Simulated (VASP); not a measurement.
# PdRh under changes of volume

One of the cells (13.981 Å³/atom); the others are scaled copies at fixed shape and fractional positions:

```
Pd Rh
1.0
     1.35436    0.78194    4.40070
    -1.35436    0.78194    4.40070
     0.00000   -1.56388    4.40070
Pd Rh
1 1
Cartesian
  1.3544 0.7819 4.4007
  0.0000 0.0000 6.6010
```

The cell comes from a database or a generator and needn't be the stable form of this composition.

- Program: VASP 6.6.1
- Functional: PBEsol
- Potentials or basis: VASP PAW PBE potentials, release 64 (Pd, Rh_pv)
- Cutoff: 520 eV
- k mesh: 10 × 10 × 10
- Occupations: fermi-dirac, width 0.05 eV
- Spin: no spin polarisation

```csv
volume (Å³/atom),energy over the lowest point (meV/atom),pressure (GPa)
13.422,19.22,11.5
13.702,4.67,5.5
13.981,0.00,0.1
14.261,4.05,-4.6
14.541,?,?
```

Problem. What does the run at 14.541 Å³/atom give?

Solution. Energy over the lowest point 15.77 meV/atom; pressure -8.7 GPa.

Worked out: A Birch-Murnaghan fit of order 2 (a polynomial in V^(-2/3)) to the other rows has its minimum at 13.99 Å³/atom with B0 = V·E''(V) = 252 GPa at fixed shape and positions, which overstates the stiffness. It gives 16.16 meV/atom at 14.541 Å³/atom, against the run's 15.77, and -dE/dV = -9.1 GPa, against -8.7.

Energies are extrapolated to zero smearing.

Caveats: the PAW data sets were made with another functional, which shifts forces and pressure a little.

Cost: 5 timed runs behind this (PBEsol equation of state; inputs of 2 atoms) took 69 to 84 s of wall time each (median 70 s), on one MPI rank of Intel Xeon Platinum 8488C (Sapphire Rapids). Launch command: `mpirun -np 1 vasp_std > vasp.out`. The hosts were shared with other jobs, which can slow a run.
